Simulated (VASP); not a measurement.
A run of VASP 6.6.1:

INCAR

```
SYSTEM = CrAgO2
PREC = Accurate
ENCUT = 520
EDIFF = 1E-6
ISMEAR = 0
SIGMA = 0.05
LREAL = .False.
LASPH = .True.
NELM = 120
ALGO = Normal
ISIF = 2
LWAVE = .False.
LCHARG = .False.
ISPIN = 2
MAGMOM = 3 -1.5 0 0 0 0 0 0
LORBIT = 11
LMAXMIX = 4
LDAU = .True.
LDAUTYPE = 2
LDAUL = 2 2 -1
LDAUU = 4 4 0
LDAUJ = 0 0 0
LDAUPRINT = 1
GGA = PE
```

Contents of KPOINTS:

```
regular mesh
0
Gamma
  7 7 4
  0 0 0
```

The input POSCAR:

```
CrAgO2
1.0
    1.4925004200      0.8616955200      6.1699979900
   -1.4925004200      0.8616955200      6.1699979900
    0.0000000000     -3.4467820600     12.3399959800
Cr Ag O
2 2 4
Direct
    0.5000000000      0.5000000000      0.2500000000
    0.5000000000      0.5000000000      0.7500000000
    0.0000000000      0.0000000000      0.0000000000
    0.0000000000      0.0000000000      0.5000000000
    0.1119000000      0.1119000000      0.0559500000
    0.1119000000      0.1119000000      0.5559500000
    0.8881000000      0.8881000000      0.4440500000
    0.8881000000      0.8881000000      0.9440500000
```

Potentials or basis: VASP PAW PBE potentials, release 64 (Cr_pv, Ag, O).

Launch:

```console
$ cat potpaw_PBE.64/Cr_pv/POTCAR potpaw_PBE.64/Ag/POTCAR potpaw_PBE.64/O/POTCAR > POTCAR
$ mpirun -np 1 vasp_std > vasp.out
```

Hardware: 1 thread of Intel(R) Xeon(R) Platinum 8488C (Sapphire Rapids), on a shared host.

Problem. How long does it take, and how much memory?

Solution. Wall time 22 min on 1 thread of Intel(R) Xeon(R) Platinum 8488C (Sapphire Rapids) (shared host), peak memory 0.87 GiB. Counts: scf iterations 18, k points 60.
